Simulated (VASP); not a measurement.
# NaF (Villiaumite): NMR shieldings

Aim: NMR shielding tensors and field gradients of NaF (Villiaumite). The cell is of the rock-salt type, one of the forms listed for this formula. The start is a cell from a database of measured crystal structures.

Method: PBE; plane waves and PAW (Na_pv, F), in the first sound run; inputs show where later runs differ, in VASP 6.6.1.

## (1) Starting point

The structure is cubic, space group Fm-3m (No. 225). The conventional cell has a = 4.640 Å, b = 4.640 Å, c = 4.640 Å, α = 90.00°, β = 90.00°, γ = 90.00°. Na has 6 F at 2.32 Å nearest. Nearest to F lie 6 Na at 2.32 Å. Farther neighbours and most contacts between anions are not listed.

Structure file:

```cif
data_structure
_symmetry_space_group_name_H-M 'P 1'
_symmetry_Int_Tables_number 1
_cell_length_a 3.2810
_cell_length_b 3.2810
_cell_length_c 3.2810
_cell_angle_alpha 60.000
_cell_angle_beta 60.000
_cell_angle_gamma 60.000
_cell_volume 24.97
loop_
_atom_site_label
_atom_site_type_symbol
_atom_site_fract_x
_atom_site_fract_y
_atom_site_fract_z
_atom_site_occupancy
Na1 Na 0.00000 0.00000 0.00000 1
F2 F 0.50000 0.50000 0.50000 1
```

## (2) Ground state

A ground-state run shows first whether the cell has a gap, which the response steps need; its size sets how fine their mesh has to be.

Contents of INCAR:

```
SYSTEM = NaF
PREC = Accurate
ENCUT = 520
EDIFF = 1E-07
NELM = 100
ISMEAR = 0
SIGMA = 0.01
LREAL = .FALSE.
ALGO = Normal
GGA = PE
NBANDS = 13
LORBIT = 11
LWAVE = .FALSE.
LCHARG = .FALSE.
KPAR = 2
```

Contents of POSCAR:

```
NaF
1.0
    0.0000000000      2.3200000000      2.3200000000
    2.3200000000      0.0000000000      2.3200000000
    2.3200000000      2.3200000000      0.0000000000
Na F
1 1
Direct
    0.0000000000      0.0000000000      0.0000000000
    0.5000000000      0.5000000000      0.5000000000
```

Contents of KPOINTS:

```
Automatic mesh
0
Gamma
7 7 7
0 0 0
```

PAW data sets: Na_pv and F (PBE family, release 64).

On the command line:

```sh
> mpirun -np 2 vasp_std
```

Log:

```text
[banner, memory and clock lines left out]
running    2 mpi-ranks, on    1 nodes
 distrk:  each k-point on    1 cores,    2 groups
 distr:  one band on    1 cores,    1 groups

 POSCAR found type information on POSCAR NaF
 POSCAR found :  2 types and       2 ions
 LDA part: xc-table for (Slater+PW92), standard interpolation
 POSCAR, INCAR and KPOINTS ok, starting setup
 FFT: planning ... GRIDC
 FFT: planning ... GRID_SOFT
 FFT: planning ... GRID
 WAVECAR not read
 entering main loop
       N       E                     dE             d eps       ncg     rms          rms(c)
DAV:   1     0.113868635920E+03    0.11387E+03   -0.79738E+03   520   0.132E+03
DAV:   2    -0.347325067374E+01   -0.11734E+03   -0.10821E+03   568   0.346E+02
DAV:   3    -0.940904427643E+01   -0.59358E+01   -0.59229E+01   620   0.763E+01
DAV:   4    -0.945845880439E+01   -0.49415E-01   -0.49411E-01   570   0.740E+00
DAV:   5    -0.945897925897E+01   -0.52045E-03   -0.52045E-03   645   0.789E-01    0.542E+00
DAV:   6    -0.857094436207E+01    0.88803E+00   -0.32752E+00   595   0.159E+01    0.183E+00
DAV:   7    -0.856075433356E+01    0.10190E-01   -0.28128E-02   560   0.215E+00    0.105E+00
DAV:   8    -0.856216172111E+01   -0.14074E-02   -0.28840E-02   525   0.364E+00    0.140E-01
DAV:   9    -0.856286806257E+01   -0.70634E-03   -0.40265E-03   600   0.608E-01    0.114E-01
DAV:  10    -0.856277801380E+01    0.90049E-04   -0.68350E-04   535   0.316E-01    0.134E-02
DAV:  11    -0.856277643870E+01    0.15751E-05   -0.22578E-05   615   0.748E-02    0.287E-03
DAV:  12    -0.856277675840E+01   -0.31971E-06   -0.13970E-06   545   0.156E-02    0.205E-03
DAV:  13    -0.856277658187E+01    0.17654E-06   -0.32246E-07   545   0.522E-03    0.594E-04
DAV:  14    -0.856277653585E+01    0.46019E-07   -0.25779E-08   325   0.247E-03
   1 F= -.85627765E+01 E0= -.85627765E+01  d E =-.264745E-18
```

Elapsed: 3.2 s, on 2 MPI ranks of Intel Xeon 6975P-C (Granite Rapids), shared host; peak memory 0.24 GiB; 4.7 s of CPU time.

The logs omit lines about the potential files and the build; timing stands in the text.

Parts of OUTCAR (step 2):

```text
ion  position               nearest neighbor table
   1  0.000  0.000  0.000-   2 2.32   2 2.32   2 2.32   2 2.32   2 2.32   2 2.32
   2  0.500  0.500  0.500-   1 2.32   1 2.32   1 2.32   1 2.32   1 2.32   1 2.32

  LATTYP: Found a face centered cubic cell.
 ALAT       =     4.6400000000

 Subroutine GETGRP returns: Found 48 space group operations
 (whereof 48 operations were pure point group operations)

The static configuration has the point symmetry O_h .

 Found     20 irreducible k-points:

   k-points           NKPTS =     20   k-points in BZ     NKDIM =     20   number of bands    NBANDS=     13

   dimension x,y,z NGX =    24 NGY =   24 NGZ =   24
   dimension x,y,z NGXF=    48 NGYF=   48 NGZF=   48

   ENCUT  =  520.0 eV  38.22 Ry    6.18 a.u.   6.10  6.10  6.10*2*pi/ulx,y,z

   NELECT =      14.0000    total number of electrons

 k-points in reciprocal lattice and weights: Automatic mesh
   0.00000000  0.00000000  0.00000000       0.003
   0.14285714  0.00000000  0.00000000       0.023
   0.28571429  0.00000000  0.00000000       0.023
   0.42857143  0.00000000  0.00000000       0.023
   0.14285714  0.14285714  0.00000000       0.017
   0.28571429  0.14285714  0.00000000       0.070
   0.42857143  0.14285714  0.00000000       0.070
  -0.42857143  0.14285714  0.00000000       0.070
  -0.28571429  0.14285714  0.00000000       0.070
[...]
-0.42857143  0.42857143  0.14285714       0.070
  -0.28571429  0.42857143  0.14285714       0.070

 average (electrostatic) potential at core
       1 -46.9119       2 -77.4413

 E-fermi :  -2.0436

 k-point     1 :       0.0000    0.0000    0.0000
  band No.  band energies     occupation
    ...
      3     -21.0593      2.00000
      4     -21.0593      2.00000
      5      -2.1010      2.00000
      6      -2.1010      2.00000
      7      -2.1010      2.00000
      8       4.1776      0.00000
      9      16.8475      0.00000
     10      16.8475      0.00000
     11      16.8476      0.00000
     12      19.7029      0.00000
    ...

 k-point     2 :       0.1429    0.0000    0.0000
  band No.  band energies     occupation
    ...
      3     -21.0616      2.00000
      4     -20.7906      2.00000
      5      -2.4727      2.00000
      6      -2.1495      2.00000
      7      -2.1494      2.00000
      8       4.8760      0.00000
      9      14.7965      0.00000
     10      17.1503      0.00000
     11      17.1504      0.00000
     12      21.1749      0.00000
    ...

 k-point     3 :       0.2857    0.0000    0.0000
  band No.  band energies     occupation
    ...
      3     -21.0667      2.00000
      4     -20.4891      2.00000
      5      -3.1580      2.00000
      6      -2.2566      2.00000
      7      -2.2566      2.00000
      8       6.4827      0.00000
      9      12.5063      0.00000
     10      17.7345      0.00000
     11      17.7345      0.00000
     12      20.5526      0.00000
    ...

  Total        0.2818902      0.2818902      0.2818902      0.0000000      0.0000000      0.0000000
  in kB       18.0840854     18.0840854     18.0840854      0.0000000      0.0000000      0.0000000
  external PRESSURE =      18.0840854 kB  Pullay stress =       0.0000000 kB

  energy-cutoff  :      520.00
  volume of cell :       24.97
      direct lattice vectors                 reciprocal lattice vectors
     0.000000000  2.320000000  2.320000000    -0.215517241  0.215517241  0.215517241
     2.320000000  0.000000000  2.320000000     0.215517241 -0.215517241  0.215517241
     2.320000000  2.320000000  0.000000000     0.215517241  0.215517241 -0.215517241

 POSITION                                       TOTAL-FORCE (eV/Angst)
 -----------------------------------------------------------------------------------
      0.00000      0.00000      0.00000         0.000000     -0.000000      0.000000
      2.32000      2.32000      2.32000         0.000000      0.000000      0.000000
 -----------------------------------------------------------------------------------
    total drift:                                0.000000     -0.000000      0.000000

  FREE ENERGIE OF THE ION-ELECTRON SYSTEM (eV)
  ---------------------------------------------------
  free  energy   TOTEN  =        -8.5627765358 eV

  energy  without entropy=       -8.5627765358  energy(sigma->0) =       -8.56277654

 total charge
# of ion       s       p       d       tot
------------------------------------------
    1        0.050   5.994   0.000   6.044
    2        1.729   4.381   0.000   6.110
--------------------------------------------------
tot          1.778  10.375   0.000  12.154

[... 3 further parts left out ...]
```

The gap is read on the k-mesh alone, so it is an upper bound where the band edges lie off the mesh.

Numbers from this step:

```
free energy (TOTEN)            : -8.563 eV
Fermi energy                   : -2.044 eV
pressure                       : 1.808 GPa
gap on the k-mesh              : 6.279 eV
least direct gap on the k-mesh : 6.279 eV
```

The cell has a gap of 6.28 eV on this mesh.

[end of part 1 of 3]

[Lines on the potential files, build, host, timing and source positions are cut from VASP's logs without a mark.]

[Logs are printed without paths, hosts, clocks, repeated set-up lines and the standing remarks that a program may print on its own settings, such as how far it seeks lower states.]

[Hosts, paths, dates, database ids (printed as entryN), source tags and the programs' standing remarks are cut or masked in the printed files.]
